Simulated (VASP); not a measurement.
# LaAl2Ge2 (P-3m1) in VASP: single point with PBEsol

Aim: the single point of LaAl2Ge2 with PBEsol.

All numbers are computed with VASP 6.6.1; they aren't measurements. Logs are shortened: lines on timing, memory, paths and dates and some standing lists are left out, and cuts for length are marked.

**1. The cell of the first run**

Symmetry: P-3m1, No. 164, trigonal system. The conventional cell has a = 4.271 Å, b = 4.271 Å, c = 6.955 Å, α = 90.00°, β = 90.00°, γ = 120.00°. Within 4.1 Å of La (site symmetry -3m) lie 6 Ge at 3.09 Å and 6 Al at 3.52 Å. Within 3.6 Å of Al (site symmetry 3m) lie 4 Ge at 2.55 to 2.57 Å and 3 Al at 3.13 Å and 3 La at 3.52 Å. Within 3.4 Å of Ge (site symmetry 3m) lie 4 Al at 2.55 to 2.57 Å and 3 La at 3.09 Å.

**2. Single point, PBEsol**

Input file INCAR:

```
  PREC = Accurate
  ENCUT = 520
  EDIFF = 1E-6
  ISMEAR = 0
  SIGMA = 0.05
  LREAL = F
  LASPH = T
  NELM = 100
  ALGO = Fast
  ISIF = 2
  LWAVE = F
  LCHARG = F
  GGA = PS
  NBANDS = 30
```

Input file KPOINTS:

```
regular mesh
0
Gamma
  9 9 6
```

Input file POSCAR:

```
LaAl2Ge2
1.0
    4.2713316110      0.0000000029      0.0000000000
   -2.1356658080      3.6990816817      0.0000000000
    0.0000000000      0.0000000000      6.9554594381
La Al Ge
1 2 2
Direct
    0.0000000000      0.0000000000      0.0000000000
    0.3333333333      0.6666666667      0.6381880434
    0.6666666667      0.3333333333      0.3618119566
    0.3333333333      0.6666666667      0.2688622985
    0.6666666667      0.3333333333      0.7311377015
```

Potentials or basis: VASP PAW PBE potentials, release 64 (La, Al, Ge_d).

Run with:

```
> cat potpaw_PBE.64/La/POTCAR potpaw_PBE.64/Al/POTCAR potpaw_PBE.64/Ge_d/POTCAR > POTCAR
> mpirun -np 1 vasp_std > vasp.out
```

OUTCAR:

```text
PREC = Accurate
   ENCUT = 520
   EDIFF = 1E-6
   ISMEAR = 0
   LREAL = F
   LASPH = T
   NELM = 100
   ISIF = 2
   GGA = PS

 ion  position               nearest neighbor table
   1  0.000  0.000  0.000-   4 3.09   5 3.09   5 3.09   4 3.09   5 3.09   4 3.09   2 3.52   3 3.52
                             2 3.52   3 3.52   3 3.52   2 3.52
   2  0.333  0.667  0.638-   5 2.55   5 2.55   5 2.55   4 2.57   3 3.13   3 3.13   3 3.13   1 3.52
                             1 3.52   1 3.52
   3  0.667  0.333  0.362-   4 2.55   4 2.55   4 2.55   5 2.57   2 3.13   2 3.13   2 3.13   1 3.52
                             1 3.52   1 3.52
   4  0.333  0.667  0.269-   3 2.55   3 2.55   3 2.55   2 2.57   1 3.09   1 3.09   1 3.09
   5  0.667  0.333  0.731-   2 2.55   2 2.55   2 2.55   3 2.57   1 3.09   1 3.09   1 3.09

  LATTYP: Found a hexagonal cell.
 ALAT       =     4.2713316110
 C/A-ratio  =     1.6284053947

  Lattice vectors:

 A1 = (   4.2713316110,   0.0000000029,   0.0000000000)
 A2 = (  -2.1356658080,   3.6990816817,   0.0000000000)
 A3 = (   0.0000000000,   0.0000000000,   6.9554594381)

Analysis of symmetry for initial positions (statically):
=====================================================================
 Subroutine PRICEL returns:
 Original cell was already a primitive cell.

 Routine SETGRP: Setting up the symmetry group for a
 hexagonal supercell.

 Subroutine GETGRP returns: Found 12 space group operations
 (whereof 12 operations were pure point group operations)
 out of a pool of 24 trial point group operations.

The static configuration has the point symmetry D_3d.

Analysis of symmetry for dynamics (positions and initial velocities):
=====================================================================
 Subroutine PRICEL returns:
 Original cell was already a primitive cell.

 Routine SETGRP: Setting up the symmetry group for a
 hexagonal supercell.

 Subroutine GETGRP returns: Found 12 space group operations
 (whereof 12 operations were pure point group operations)
 out of a pool of 24 trial point group operations.

The dynamic configuration has the point symmetry D_3d.

 Subroutine INISYM returns: Found 12 space group operations
 (whereof 12 operations are pure point group operations),
 and found     1 'primitive' translations

----------------------------------------------------------------------------------------

                                     Primitive cell

  volume of cell :     109.8963

  direct lattice vectors                    reciprocal lattice vectors
     4.271331611  0.000000003  0.000000000     0.234119027  0.135168683  0.000000000
    -2.135665808  3.699081682  0.000000000    -0.000000000  0.270337366  0.000000000
     0.000000000  0.000000000  6.955459438     0.000000000  0.000000000  0.143771955

  length of vectors
     4.271331611  4.271331611  6.955459438     0.270337366  0.270337366  0.143771955

  position of ions in fractional coordinates (direct lattice)
     0.000000000  0.000000000  0.000000000
     0.333333333  0.666666667  0.638188043
     0.666666667  0.333333333  0.361811957
     0.333333333  0.666666667  0.268862298
     0.666666667  0.333333333  0.731137702

  ion indices of the primitive-cell ions
   primitive index   ion index
                 1           1
                 2           2
                 3           3
                 4           4
                 5           5

----------------------------------------------------------------------------------------

 KPOINTS: regular mesh

Automatic generation of k-mesh.
 Grid dimensions read from file:
 generate k-points for:    9    9    6

 Generating k-lattice:

  Cartesian coordinates                     Fractional coordinates (reciprocal lattice)
     0.026013225  0.015018743  0.000000000     0.111111111  0.000000000  0.000000000
    -0.000000000  0.030037485  0.000000000     0.000000000  0.111111111  0.000000000
     0.000000000  0.000000000  0.023961992     0.000000000  0.000000000  0.166666667

  Length of vectors
     0.030037485  0.030037485  0.023961992

  Shift w.r.t. Gamma in fractional coordinates (k-lattice)
     0.000000000  0.000000000  0.000000000

 Subroutine IBZKPT returns following result:
 ===========================================

 Found     62 irreducible k-points:

 Following reciprocal coordinates:
            Coordinates               Weight
  0.000000  0.000000  0.000000      1.000000
  0.111111  0.000000  0.000000      6.000000
  0.222222  0.000000  0.000000      6.000000
  0.333333  0.000000  0.000000      6.000000
  0.444444  0.000000  0.000000      6.000000
  0.111111  0.111111  0.000000      6.000000
[... 16 lines left out ...]
  0.222222  0.111111  0.166667     12.000000
 -0.111111  0.333333  0.166667     12.000000
 [... further k-points ...]
   k-points           NKPTS =     62   k-points in BZ     NKDIM =     62   number of bands    NBANDS=     30
   number of dos      NEDOS =    301   number of ions     NIONS =      5
   total plane-waves  NPLWV =  55296
   dimension x,y,z NGX =    32 NGY =   32 NGZ =   54
   dimension x,y,z NGXF=    64 NGYF=   64 NGZF=  108
   ions per type =               1   2   2
   NGX,Y,Z   is equivalent  to a cutoff of  12.45, 12.45, 12.91 a.u.
   NGXF,Y,Z  is equivalent  to a cutoff of  24.91, 24.91, 25.81 a.u.
 SYSTEM =  unknown system
   PREC   = accura    normal or accurate (medium, high low for compatibility)
   ISTART =      0    job   : 0-new  1-cont  2-samecut
   ICHARG =      2    charge: 1-file 2-atom 10-const
   ISPIN  =      1    spin polarized calculation?
   LNONCOLLINEAR =      F non collinear calculations
   LSORBIT =      F    spin-orbit coupling
   LASPH  =      T    aspherical Exc in radial PAW
   ENCUT  =  520.0 eV  38.22 Ry    6.18 a.u.   7.94  7.94 12.93*2*pi/ulx,y,z
   NELM   =    100;   NELMIN=  2; NELMDL= -5     # of ELM steps
   EDIFF  = 0.1E-05   stopping-criterion for ELM
   LREAL  =      F    real-space projection
   EDIFFG = 0.1E-04   stopping-criterion for IOM
   NSW    =      0    number of steps for IOM
   IBRION =     -1    ionic relax: 0-MD 1-quasi-New 2-CG
   NFREE  =      0    steps in history (QN), initial steepest desc. (CG)
   ISIF   =      2    stress and relaxation
   ISYM   =      2    0-nonsym 1-usesym 2-fastsym
   POTIM  = 0.5000    time-step for ionic-motion
   TEBEG  =    0.0;   TEEND  =   0.0 temperature during run
   PSTRESS=    0.0 pullay stress
   NELECT =      45.0000    total number of electrons
   NUPDOWN=      -1.0000    fix difference up-down
   EMIN   =  10.00;   EMAX   =-10.00  energy-range for DOS
   EFERMI =   0.00;   METHOD = LEGACY
   ISMEAR =     0;   SIGMA  =   0.05  broadening in eV -4-tet -1-fermi 0-gaus
   EFERMI_NEDOS =   21; number of points for ismear=-14 and -15
   IALGO  =     68    algorithm
   IMIX   =      4    mixing-type and parameters
     AMIX     =   0.40;   BMIX     =  1.00
     AMIX_MAG =   1.60;   BMIX_MAG =  1.00
  volume/ion in A,a.u.               =      21.98       148.32
  Fermi-wavevector in a.u.,A,eV,Ry     =   1.215676  2.297295 20.107630  1.477869
  Thomas-Fermi vector in A             =   2.351056
   LORBIT       =      0    0 simple, 1 ext, 2 COOP (PROOUT), +10 PAW based schemes
   GGA     = PS    functional components
   LHFCALC =     F    Hartree Fock is set to
   AEXX    =    0.0000 exact exchange contribution
   IVDW    =     0    specifies the selected vdW correction
   LEPSILON=     F    determine dielectric tensor
   LRPA    =     F    only Hartree local field effects (RPA)
 non-spin polarized calculation
 RMM-DIIS sequential band-by-band and
 Gauss-broadening in eV      SIGMA  =   0.05
  energy-cutoff  :      520.00
  volume of cell :      109.90
 maximum number of plane-waves:      2980
   NGX = 15   NGY = 15   NGZ = 25

 number of electron      44.9999998 magnetization

 Free energy of the ion-electron system (eV)
  ---------------------------------------------------
  ext. energy  EPLUGINS =         0.00000000
  ---------------------------------------------------
  free energy    TOTEN  =       -25.86231841 eV

  energy without entropy =      -25.85910985  energy(sigma->0) =      -25.86071413

 E-fermi :   7.1970     XC(G=0): -10.2580

 val. band max:        7.1967797139   @ k =   0.3333   0.1111   0.3333
 cond. band min:       7.2097668653   @ k =   0.1111   0.0000   0.5000
 fundamental gap:      0.0129871514
 Fermi energy:         7.1970094976

 k-point     1 :       0.0000    0.0000    0.0000
  band No.  band energies     occupation
      1     -25.5891      2.00000
      2     -17.0028      2.00000
      3     -17.0028      2.00000
      4     -17.0025      2.00000
      5     -17.0025      2.00000
      6     -16.9835      2.00000
[... 22 lines left out ...]
     29       8.8281      0.00000
     30       8.9844      0.00000

 k-point     2 :       0.1111    0.0000    0.0000
  band No.  band energies     occupation
      1     -25.5855      2.00000
      2     -17.0033      2.00000
      3     -17.0029      2.00000
      4     -17.0020      2.00000
      5     -17.0016      2.00000
      6     -16.9832      2.00000
[... 22 lines left out ...]
     29       8.9739      0.00000
     30       9.2581      0.00000

 k-point     3 :       0.2222    0.0000    0.0000
  band No.  band energies     occupation
      1     -25.5764      2.00000
      2     -17.0037      2.00000
      3     -17.0025      2.00000
      4     -17.0014      2.00000
      5     -17.0001      2.00000
      6     -16.9825      2.00000
[... 22 lines left out ...]
     29       9.2094      0.00000
     30       9.3083      0.00000

 k-point     4 :       0.3333    0.0000    0.0000
  band No.  band energies     occupation
      1     -25.5660      2.00000
      2     -17.0039      2.00000
      3     -17.0019      2.00000
      4     -17.0010      2.00000
      5     -16.9984      2.00000
      6     -16.9817      2.00000
[... 22 lines left out ...]
     29       9.3130      0.00000
     30       9.3501      0.00000

 k-point     5 :       0.4444    0.0000    0.0000
  band No.  band energies     occupation
      1     -25.5592      2.00000
      2     -17.0040      2.00000
      3     -17.0016      2.00000
      4     -17.0008      2.00000
      5     -16.9976      2.00000
      6     -16.9813      2.00000
[... 22 lines left out ...]
     29       9.3171      0.00000
     30       9.3595      0.00000
[... 526 lines left out ...]
     29       9.3515      0.00000
     30       9.3580      0.00000

 k-point    22 :       0.1111    0.1111    0.1667
  band No.  band energies     occupation
      1     -25.5792      2.00000
      2     -17.0037      2.00000
      3     -17.0026      2.00000
      4     -17.0015      2.00000
      5     -17.0004      2.00000
      6     -16.9827      2.00000
[... 22 lines left out ...]
     29       9.1942      0.00000
     30       9.2993      0.00000

 k-point    23 :       0.2222    0.1111    0.1667
  band No.  band energies     occupation
      1     -25.5694      2.00000
      2     -17.0042      2.00000
      3     -17.0022      2.00000
      4     -17.0006      2.00000
      5     -16.9992      2.00000
      6     -16.9819      2.00000
[... 22 lines left out ...]
     29       9.2810      0.00000
     30       9.4705      0.00000

 k-point    24 :      -0.1111    0.3333    0.1667
  band No.  band energies     occupation
      1     -25.5694      2.00000
      2     -17.0036      2.00000
      3     -17.0016      2.00000
      4     -17.0009      2.00000
      5     -17.0000      2.00000
      6     -16.9820      2.00000
[... 22 lines left out ...]
     29       9.2867      0.00000
     30       9.3701      0.00000

 [... further k-points ...]
[... 5 lines left out ...]
  --------------------------------------------------------------------------------------
  -------------------------------------------------------------------------------------
  Total       -0.0242260     -0.0242260     -0.0422589     -0.0000000      0.0000000      0.0000000
  in kB       -0.3531912     -0.3531912     -0.6160924     -0.0000000      0.0000000      0.0000000
  external PRESSURE =      -0.4408249 kB  Pullay stress =       0.0000000 kB

 VOLUME and BASIS-vectors are now :
 -----------------------------------------------------------------------------
  energy-cutoff  :      520.00
  volume of cell :      109.90
      direct lattice vectors                 reciprocal lattice vectors
     4.271331611  0.000000003  0.000000000     0.234119027  0.135168683  0.000000000
    -2.135665808  3.699081682  0.000000000    -0.000000000  0.270337366  0.000000000
     0.000000000  0.000000000  6.955459438     0.000000000  0.000000000  0.143771955

 POSITION                                       TOTAL-FORCE (eV/Angst)
 -----------------------------------------------------------------------------------
      0.00000      0.00000      0.00000        -0.000000      0.000000      0.000000
     -0.00000      2.46605      4.43889        -0.000000      0.000000     -0.000754
      2.13567      1.23303      2.51657        -0.000000      0.000000      0.000754
     -0.00000      2.46605      1.87006         0.000000     -0.000000      0.006847
      2.13567      1.23303      5.08540        -0.000000      0.000000     -0.006847
 -----------------------------------------------------------------------------------
    total drift:                               -0.000000      0.000000      0.000000

  FREE ENERGIE OF THE ION-ELECTRON SYSTEM (eV)
  ---------------------------------------------------
  free  energy   TOTEN  =       -25.8623184104 eV

  energy  without entropy=      -25.8591098534  energy(sigma->0) =      -25.86071413
```

Wall time 5.5 min (1 thread of Intel Xeon Platinum 8488C (Sapphire Rapids), shared host); peak memory 0.4 GiB.

Results:

| Property | Result |
| --- | --- |
| Free energy | -25.8623 eV |
| Pressure | 0.0 GPa |
| Largest force | 0.007 eV/Å |
| Band gap on the k mesh | zero (an odd number of electrons rules out a gap without spin polarisation) |

Forces in eV/Å, atoms in the order of the input:
```
La   0.000  0.000  0.000
Al   0.000  0.000 -0.001
Al   0.000  0.000  0.001
Ge   0.000  0.000  0.007
Ge   0.000  0.000 -0.007
```

Caveat: the PAW data sets were made with another functional, which shifts forces and pressure a little; spin-orbit coupling is left out, which moves the levels of the heavy elements.
